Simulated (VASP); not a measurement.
# ZrOs (Pm-3m) in VASP: further runs

The runs below take ZrOs through single point, with r2SCAN.

Program: VASP 6.6.1. These are calculated values, not measurements. Logs are shortened: lines on timing, memory, paths and dates and some standing lists are left out, and cuts for length are marked.

## (1) The cell of the first run

The structure is cubic, space group Pm-3m (No. 221). The conventional cell has a = 3.205 Å, b = 3.205 Å, c = 3.205 Å, α = 90.00°, β = 90.00°, γ = 90.00°. Within 3.7 Å of Zr (site symmetry m-3m) lie 8 Os at 2.78 Å and 6 Zr at 3.20 Å. Within 3.7 Å of Os (site symmetry m-3m) lie 8 Zr at 2.78 Å and 6 Os at 3.20 Å.

## (2) Single point, r2SCAN

Contents of POSCAR:

```
ZrOs
1.0
    3.2048707900      0.0000000000      0.0000000000
    0.0000000000      3.2048707900      0.0000000000
    0.0000000000      0.0000000000      3.2048707900
Zr Os
1 1
Direct
    0.5000000000      0.5000000000      0.5000000000
    0.0000000000      0.0000000000      0.0000000000
```

Contents of INCAR.step1:

```
ALGO     = Normal         # electronic algorithm
EDIFF    = 1E-4           # SCF threshold, eV
ENCUT    = 520            # plane-wave cutoff, eV
GGA      = PE             # functional
ISMEAR   = -1             # smearing method
LASPH    = True           # aspherical terms in the spheres
LCHARG   = False          # write CHGCAR
LREAL    = False          # projectors in reciprocal space
LWAVE    = True           # write WAVECAR
NBANDS   = 17             # bands
NELM     = 80             # most SCF steps
PREC     = Accurate       # precision mode
SIGMA    = 0.1            # smearing width, eV
```

Contents of INCAR.step2:

```
ALGO     = Normal         # electronic algorithm
EDIFF    = 1E-7           # SCF threshold, eV
ENCUT    = 520            # plane-wave cutoff, eV
ISIF     = 2              # what is computed and relaxed
ISMEAR   = -1             # smearing method
ISTART   = 1            
LASPH    = True           # aspherical terms in the spheres
LCHARG   = True           # write CHGCAR
LELF     = True           # ELF
LMIXTAU  = True         
LREAL    = False          # projectors in reciprocal space
LVHAR    = True         
LWAVE    = False          # write WAVECAR
METAGGA  = R2SCAN         # meta-GGA
NBANDS   = 17             # bands
NELM     = 80             # most SCF steps
PREC     = Accurate       # precision mode
SIGMA    = 0.1            # smearing width, eV
```

Contents of KPOINTS:

```
k-points
0
Gamma
  10 10 10
```

Potentials or basis: VASP PAW PBE potentials, release 64 (Zr_sv, Os).

Command:

```
cat potpaw_PBE.64/Zr_sv/POTCAR potpaw_PBE.64/Os/POTCAR > POTCAR
cp INCAR.step1 INCAR
mpirun -np 1 vasp_std > vasp.out
cp INCAR.step2 INCAR
mpirun -np 1 vasp_std > vasp.out
```

OUTCAR:

```text
EDIFF = 1E-7
   ENCUT = 520
   ISIF = 2
   ISMEAR = -1
   ISTART = 1
   LASPH = True
   LREAL = False
   METAGGA = R2SCAN
   NELM = 80
   PREC = Accurate

 ion  position               nearest neighbor table
   1  0.500  0.500  0.500-   2 2.78   2 2.78   2 2.78   2 2.78   2 2.78   2 2.78   2 2.78   2 2.78

   2  0.000  0.000  0.000-   1 2.78   1 2.78   1 2.78   1 2.78   1 2.78   1 2.78   1 2.78   1 2.78

  LATTYP: Found a simple cubic cell.
 ALAT       =     3.2048707900

  Lattice vectors:

 A1 = (   3.2048707900,   0.0000000000,   0.0000000000)
 A2 = (   0.0000000000,   3.2048707900,   0.0000000000)
 A3 = (   0.0000000000,   0.0000000000,   3.2048707900)

Analysis of symmetry for initial positions (statically):
=====================================================================
 Subroutine PRICEL returns:
 Original cell was already a primitive cell.

 Routine SETGRP: Setting up the symmetry group for a
 simple cubic supercell.

 Subroutine GETGRP returns: Found 48 space group operations
 (whereof 48 operations were pure point group operations)
 out of a pool of 48 trial point group operations.

The static configuration has the point symmetry O_h .

Analysis of symmetry for dynamics (positions and initial velocities):
=====================================================================
 Subroutine PRICEL returns:
 Original cell was already a primitive cell.

 Routine SETGRP: Setting up the symmetry group for a
 simple cubic supercell.

 Subroutine GETGRP returns: Found 48 space group operations
 (whereof 48 operations were pure point group operations)
 out of a pool of 48 trial point group operations.

The dynamic configuration has the point symmetry O_h .

 Subroutine INISYM returns: Found 48 space group operations
 (whereof 48 operations are pure point group operations),
 and found     1 'primitive' translations

----------------------------------------------------------------------------------------

                                     Primitive cell

  volume of cell :      32.9179

  direct lattice vectors                    reciprocal lattice vectors
     3.204870790  0.000000000  0.000000000     0.312025060  0.000000000  0.000000000
     0.000000000  3.204870790  0.000000000     0.000000000  0.312025060  0.000000000
     0.000000000  0.000000000  3.204870790     0.000000000  0.000000000  0.312025060

  length of vectors
     3.204870790  3.204870790  3.204870790     0.312025060  0.312025060  0.312025060

  position of ions in fractional coordinates (direct lattice)
     0.500000000  0.500000000  0.500000000
     0.000000000  0.000000000  0.000000000

  ion indices of the primitive-cell ions
   primitive index   ion index
                 1           1
                 2           2

----------------------------------------------------------------------------------------

 KPOINTS: k-points

Automatic generation of k-mesh.
 Grid dimensions read from file:
 generate k-points for:   10   10   10

 Generating k-lattice:

  Cartesian coordinates                     Fractional coordinates (reciprocal lattice)
     0.031202506  0.000000000  0.000000000     0.100000000  0.000000000  0.000000000
     0.000000000  0.031202506  0.000000000     0.000000000  0.100000000  0.000000000
     0.000000000  0.000000000  0.031202506     0.000000000  0.000000000  0.100000000

  Length of vectors
     0.031202506  0.031202506  0.031202506

  Shift w.r.t. Gamma in fractional coordinates (k-lattice)
     0.000000000  0.000000000  0.000000000

 Subroutine IBZKPT returns following result:
 ===========================================

 Found     56 irreducible k-points:

 Following reciprocal coordinates:
            Coordinates               Weight
  0.000000  0.000000  0.000000      1.000000
  0.100000  0.000000  0.000000      6.000000
  0.200000  0.000000  0.000000      6.000000
  0.300000  0.000000  0.000000      6.000000
  0.400000  0.000000  0.000000      6.000000
  0.500000  0.000000  0.000000      3.000000
[... 16 lines left out ...]
  0.200000  0.100000  0.100000     24.000000
[... 42 lines left out ...]

 E-fermi :  10.5244     XC(G=0): -14.0301

 val. band max:       10.3949637173   @ k =   0.5000   0.5000   0.2000
 cond. band min:      10.6866066708   @ k =   0.4000   0.1000   0.1000
 fundamental gap:      0.2916429535
 Fermi energy:        10.5244440342

 k-point     1 :       0.0000    0.0000    0.0000
  band No.  band energies     occupation
      1     -39.8577      2.00000
      2     -16.9980      2.00000
      3     -16.9980      2.00000
      4     -16.9980      2.00000
      5       1.8749      2.00000
      6       4.7245      2.00000
[... 9 lines left out ...]
     16      19.3638      0.00000
     17      19.3638      0.00000

 k-point     2 :       0.1000    0.0000    0.0000
  band No.  band energies     occupation
      1     -39.8517      2.00000
      2     -17.0640      2.00000
      3     -16.9960      2.00000
      4     -16.9960      2.00000
      5       2.1192      2.00000
      6       4.8377      2.00000
[... 9 lines left out ...]
     16      18.6938      0.00000
     17      20.5477      0.00000

 k-point     3 :       0.2000    0.0000    0.0000
  band No.  band energies     occupation
      1     -39.8359      2.00000
      2     -17.2334      2.00000
      3     -16.9907      2.00000
      4     -16.9907      2.00000
      5       2.8112      2.00000
      6       5.1685      2.00000
[... 9 lines left out ...]
     16      17.3285      0.00000
     17      22.7303      0.00000

 k-point     4 :       0.3000    0.0000    0.0000
  band No.  band energies     occupation
      1     -39.8163      2.00000
      2     -17.4362      2.00000
      3     -16.9842      2.00000
      4     -16.9842      2.00000
      5       3.8255      2.00000
      6       5.6825      2.00000
[... 9 lines left out ...]
     16      16.4500      0.00000
     17      25.1860      0.00000
[... 343 lines left out ...]
      1     -39.8402      2.00000
      2     -17.0775      2.00000
      3     -17.0466      2.00000
      4     -17.0466      2.00000
      5       2.5757      2.00000
      6       5.1837      2.00000
[... 9 lines left out ...]
     16      20.4387      0.00000
     17      20.4387      0.00000

 k-point    23 :       0.2000    0.1000    0.1000
  band No.  band energies     occupation
      1     -39.8252      2.00000
      2     -17.2230      2.00000
      3     -17.0499      2.00000
      4     -17.0414      2.00000
      5       3.2021      2.00000
      6       5.4726      2.00000
[... 9 lines left out ...]
     16      19.0334      0.00000
     17      21.8582      0.00000

 k-point    24 :       0.3000    0.1000    0.1000
  band No.  band energies     occupation
      1     -39.8067      2.00000
      2     -17.4165      2.00000
      3     -17.0350      2.00000
      4     -17.0343      2.00000
      5       4.0907      2.00000
      6       5.9100      2.00000
[... 9 lines left out ...]
     16      17.6560      0.00000
     17      23.4399      0.00000

 [... further k-points ...]

------------------------ aborting loop because EDIFF is reached ----------------------------------------

  FORCE on cell =-STRESS in cart. coord.  units (eV):
  Direction    XX          YY          ZZ          XY          YZ          ZX
  --------------------------------------------------------------------------------------
  -------------------------------------------------------------------------------------
  Total        3.2450494      3.2450494      3.2450494      0.0000000      0.0000000      0.0000000
  in kB      157.9429796    157.9429796    157.9429796      0.0000000      0.0000000      0.0000000
  external PRESSURE =     157.9429796 kB  Pullay stress =       0.0000000 kB

 VOLUME and BASIS-vectors are now :
 -----------------------------------------------------------------------------
  energy-cutoff  :      520.00
  volume of cell :       32.92
      direct lattice vectors                 reciprocal lattice vectors
     3.204870790  0.000000000  0.000000000     0.312025060  0.000000000  0.000000000
     0.000000000  3.204870790  0.000000000     0.000000000  0.312025060  0.000000000
     0.000000000  0.000000000  3.204870790     0.000000000  0.000000000  0.312025060

 POSITION                                       TOTAL-FORCE (eV/Angst)
 -----------------------------------------------------------------------------------
      1.60244      1.60244      1.60244         0.000000      0.000000      0.000000
      0.00000      0.00000      0.00000         0.000000      0.000000      0.000000
 -----------------------------------------------------------------------------------
    total drift:                                0.000000     -0.000000     -0.000000

  FREE ENERGIE OF THE ION-ELECTRON SYSTEM (eV)
  ---------------------------------------------------
  free  energy   TOTEN  =       -76.9961629672 eV

  energy  without entropy=      -76.9879836442  energy(sigma->0) =      -76.99207331
```

Wall time 67 s (1 thread of AMD EPYC 7R13, shared host); peak memory 0.17 GiB.

What came out:

```yaml
Free_energy: -76.9962 eV
Pressure: 15.8 GPa
Band_gap_on_the_k_mesh: zero (bands 10 and 11 overlap by 1.75 eV)
```

Levels at points of the mesh, in eV from the Fermi level:
```tsv
k point	band 7	band 8	band 9	band 10	band 11	band 12	band 13	band 14
(0.00, 0.00, 0.00)	-5.80	-1.86	-1.86	-1.86	2.52	2.52	5.78	5.78
(0.50, 0.00, 0.00)	-3.76	-1.98	-1.98	-1.22	-0.90	1.08	1.08	1.34
(0.50, 0.50, 0.00)	-3.79	-3.79	0.74	0.82	1.32	1.32	3.16	5.69
(0.50, 0.50, 0.50)	-3.28	-2.43	-2.43	-2.43	0.85	0.85	4.53	5.89
```

Caveat: the cell stands under pressure; the PAW data sets were made with another functional, which shifts forces and pressure a little; spin-orbit coupling is left out, which moves the levels of the heavy elements.

## (3) Single point, r2SCAN

This run uses another cell than the first one, of 16.81 Å³/atom.

Contents of POSCAR:

```
ZrOs
1.0
    3.2274410500      0.0000000000      0.0000000000
    0.0000000000      3.2274410500      0.0000000000
    0.0000000000      0.0000000000      3.2274410500
Zr Os
1 1
Direct
    0.5000000000      0.5000000000      0.5000000000
    0.0000000000      0.0000000000      0.0000000000
```

Contents of INCAR.step1:

```
PREC     = Accurate       # precision mode
ENCUT    = 520            # plane-wave cutoff, eV
ISMEAR   = -1             # smearing method
SIGMA    = 0.1            # smearing width, eV
LREAL    = False          # projectors in reciprocal space
LASPH    = True           # aspherical terms in the spheres
NELM     = 60             # most SCF steps
NBANDS   = 17             # bands
GGA      = PE             # functional
ALGO     = Normal         # electronic algorithm
EDIFF    = 1E-4           # SCF threshold, eV
LWAVE    = True           # write WAVECAR
LCHARG   = False          # write CHGCAR
```

Contents of INCAR.step2:

```
PREC     = Accurate       # precision mode
ENCUT    = 520            # plane-wave cutoff, eV
EDIFF    = 1E-6           # SCF threshold, eV
ISMEAR   = -1             # smearing method
SIGMA    = 0.1            # smearing width, eV
LREAL    = False          # projectors in reciprocal space
LASPH    = True           # aspherical terms in the spheres
NELM     = 60             # most SCF steps
ALGO     = Normal         # electronic algorithm
ISIF     = 2              # what is computed and relaxed
LWAVE    = False          # write WAVECAR
LCHARG   = True           # write CHGCAR
METAGGA  = R2SCAN         # meta-GGA
LMIXTAU  = True         
LELF     = True           # ELF
LVHAR    = True         
NBANDS   = 17             # bands
ISTART   = 1
```

Contents of KPOINTS:

```
Automatic mesh
0
Gamma
  10 10 10
```

Potentials or basis: VASP PAW PBE potentials, release 64 (Zr_sv, Os).

Command:

```
cat potpaw_PBE.64/Zr_sv/POTCAR potpaw_PBE.64/Os/POTCAR > POTCAR
cp INCAR.step1 INCAR
mpirun -np 1 vasp_std > vasp.out
cp INCAR.step2 INCAR
mpirun -np 1 vasp_std > vasp.out
```

Run time: 53 s. Hardware: 1 thread of AMD EPYC 7R13, shared host; peak memory 0.17 GiB.

The run converged. Its results:

```yaml
Free_energy: -77.0524 eV
Pressure: 10.0 GPa
Band_gap_on_the_k_mesh: zero (bands 10 and 11 overlap by 1.67 eV)
```

Levels at points of the mesh, in eV from the Fermi level:
| k point | band 7 | band 8 | band 9 | band 10 | band 11 | band 12 | band 13 | band 14 |
| --- | --- | --- | --- | --- | --- | --- | --- | --- |
| (0.00, 0.00, 0.00) | -5.65 | -1.83 | -1.83 | -1.83 | 2.46 | 2.46 | 5.62 | 5.62 |
| (0.50, 0.00, 0.00) | -3.75 | -1.97 | -1.97 | -1.15 | -0.90 | 1.07 | 1.07 | 1.26 |
| (0.50, 0.50, 0.00) | -3.71 | -3.71 | 0.69 | 0.77 | 1.22 | 1.22 | 3.08 | 5.55 |
| (0.50, 0.50, 0.50) | -3.26 | -2.38 | -2.38 | -2.38 | 0.80 | 0.80 | 4.36 | 5.75 |

Caveat: the cell stands under pressure; the PAW data sets were made with another functional, which shifts forces and pressure a little; spin-orbit coupling is left out, which moves the levels of the heavy elements.

## (4) Single point, r2SCAN

This run uses another cell than the first one, of 17.16 Å³/atom.

Contents of POSCAR:

```
ZrOs
1.0
    3.2496999700      0.0000000000      0.0000000000
    0.0000000000      3.2496999700      0.0000000000
    0.0000000000      0.0000000000      3.2496999700
Zr Os
1 1
Direct
    0.5000000000      0.5000000000      0.5000000000
    0.0000000000      0.0000000000      0.0000000000
```

Contents of INCAR.step1:

```
SYSTEM = ZrOs
  PREC = Accurate
  ENCUT = 520
  ISMEAR = -1
  SIGMA = 0.1
  LREAL = .FALSE.
  LASPH = .TRUE.
  NELM = 80
  NBANDS = 17
  GGA = PE
  ALGO = Normal
  EDIFF = 1E-4
  LWAVE = .TRUE.
  LCHARG = .FALSE.
```

Contents of INCAR.step2:

```
SYSTEM = ZrOs
  PREC = Accurate
  ENCUT = 520
  EDIFF = 1E-6
  ISMEAR = -1
  SIGMA = 0.1
  LREAL = .FALSE.
  LASPH = .TRUE.
  NELM = 80
  ALGO = Normal
  ISIF = 2
  LWAVE = .FALSE.
  LCHARG = .FALSE.
  METAGGA = R2SCAN
  LMIXTAU = .TRUE.
  NBANDS = 17
  ISTART = 1
```

Contents of KPOINTS:

```
Automatic mesh
0
G
  10 10 10
  0 0 0
```

Command:

```
cat potpaw_PBE.64/Zr_sv/POTCAR potpaw_PBE.64/Os/POTCAR > POTCAR
cp INCAR.step1 INCAR
mpirun -np 1 vasp_std > vasp.out
cp INCAR.step2 INCAR
mpirun -np 1 vasp_std > vasp.out
```

It took 47 s on 1 thread of AMD EPYC 7R13, shared host; peak memory 0.17 GiB.

The run converged. Its results:

| Item | Value |
| --- | --- |
| Free energy | -77.0845 eV |
| Pressure | 4.7 GPa |
| Band gap on the k mesh | zero (bands 10 and 11 overlap by 1.63 eV) |

Levels at points of the mesh, in eV from the Fermi level:
```csv
k point,band 6,band 7,band 8,band 9,band 10,band 11,band 12,band 13,band 14,band 15
"(0.00, 0.00, 0.00)",-5.50,-5.50,-1.80,-1.80,-1.80,2.40,2.40,5.47,5.47,5.47
"(0.50, 0.00, 0.00)",-3.74,-3.71,-1.95,-1.95,-1.10,-0.90,1.05,1.05,1.19,3.63
"(0.50, 0.50, 0.00)",-5.35,-3.62,-3.62,0.65,0.72,1.13,1.13,3.00,5.41,5.85
"(0.50, 0.50, 0.50)",-3.23,-3.23,-2.34,-2.34,-2.34,0.76,0.76,4.21,5.60,5.60
```

Caveat: the cell stands under pressure; the PAW data sets were made with another functional, which shifts forces and pressure a little; spin-orbit coupling is left out, which moves the levels of the heavy elements.

## (5) Single point, r2SCAN

This run uses another cell than the first one, of 17.51 Å³/atom.

Contents of POSCAR:

```
ZrOs
1.0
    3.2716580668      0.0000000000      0.0000000000
    0.0000000000      3.2716580668      0.0000000000
    0.0000000000      0.0000000000      3.2716580668
Zr Os
1 1
Direct
    0.5000000000      0.5000000000      0.5000000000
    0.0000000000      0.0000000000      0.0000000000
```

Contents of INCAR.step1:

```
PREC = Accurate
ENCUT = 520
ISMEAR = -1
SIGMA = 0.1
LREAL = False
LASPH = True
NELM = 100
NBANDS = 17
GGA = PE
ALGO = Normal
EDIFF = 1E-4
LWAVE = True
LCHARG = False
```

Contents of INCAR.step2:

```
PREC = Accurate
ENCUT = 520
EDIFF = 1E-6
ISMEAR = -1
SIGMA = 0.1
LREAL = False
LASPH = True
NELM = 100
ALGO = Normal
ISIF = 2
LWAVE = False
LCHARG = True
METAGGA = R2SCAN
LMIXTAU = True
LELF = True
LVHAR = True
NBANDS = 17
ISTART = 1
```

Contents of KPOINTS:

```
Automatic mesh
0
Gamma
  10 10 10
```

Command:

```
cat potpaw_PBE.64/Zr_sv/POTCAR potpaw_PBE.64/Os/POTCAR > POTCAR
cp INCAR.step1 INCAR
mpirun -np 1 vasp_std > vasp.out
cp INCAR.step2 INCAR
mpirun -np 1 vasp_std > vasp.out
```

It took 50 s on 1 thread of AMD EPYC 7R13, shared host; peak memory 0.17 GiB.

Results (log left out):

```yaml
Free_energy: -77.0949 eV
Pressure: 0.0 GPa
Band_gap_on_the_k_mesh: zero (bands 10 and 11 overlap by 1.58 eV)
```

Levels at points of the mesh, in eV from the Fermi level:
```
           k point  band 8  band 9  band 10  band 11  band 12  band 13
(0.00, 0.00, 0.00)   -1.77   -1.77    -1.77     2.34     2.34     5.33
(0.50, 0.00, 0.00)   -1.93   -1.93    -1.04    -0.90     1.03     1.03
(0.50, 0.50, 0.00)   -3.54    0.61     0.68     1.04     1.04     2.93
(0.50, 0.50, 0.50)   -2.30   -2.30    -2.30     0.72     0.72     4.06
```

Caveat: the PAW data sets were made with another functional, which shifts forces and pressure a little; spin-orbit coupling is left out, which moves the levels of the heavy elements.

## (6) The runs side by side

| cell | gap on the mesh (eV) | pressure (GPa) |
| --- | --- | --- |
| a = 3.205 Å, 2 atoms | none | 15.8 |
| a = 3.227 Å, 2 atoms | none | 10.0 |
| a = 3.250 Å, 2 atoms | none | 4.7 |
| a = 3.272 Å, 2 atoms | none | 0.0 |

Alike in all rows: task single point; level r2SCAN; potentials or basis VASP PAW PBE potentials, release 64 (Zr_sv, Os); no spin polarisation; k mesh 10 × 10 × 10; cutoff (eV) 520; smearing fermi-dirac 0.1 eV.

Caveats: the PAW data sets were made with another functional, which shifts forces and pressure a little; spin-orbit coupling is left out, which moves the levels of the heavy elements; the cell stands under pressure (at least some runs).

Absolute energies hang on the potentials; compare differences alone.

The gap in the log of VASP goes by the Fermi energy; the results here count the filled bands.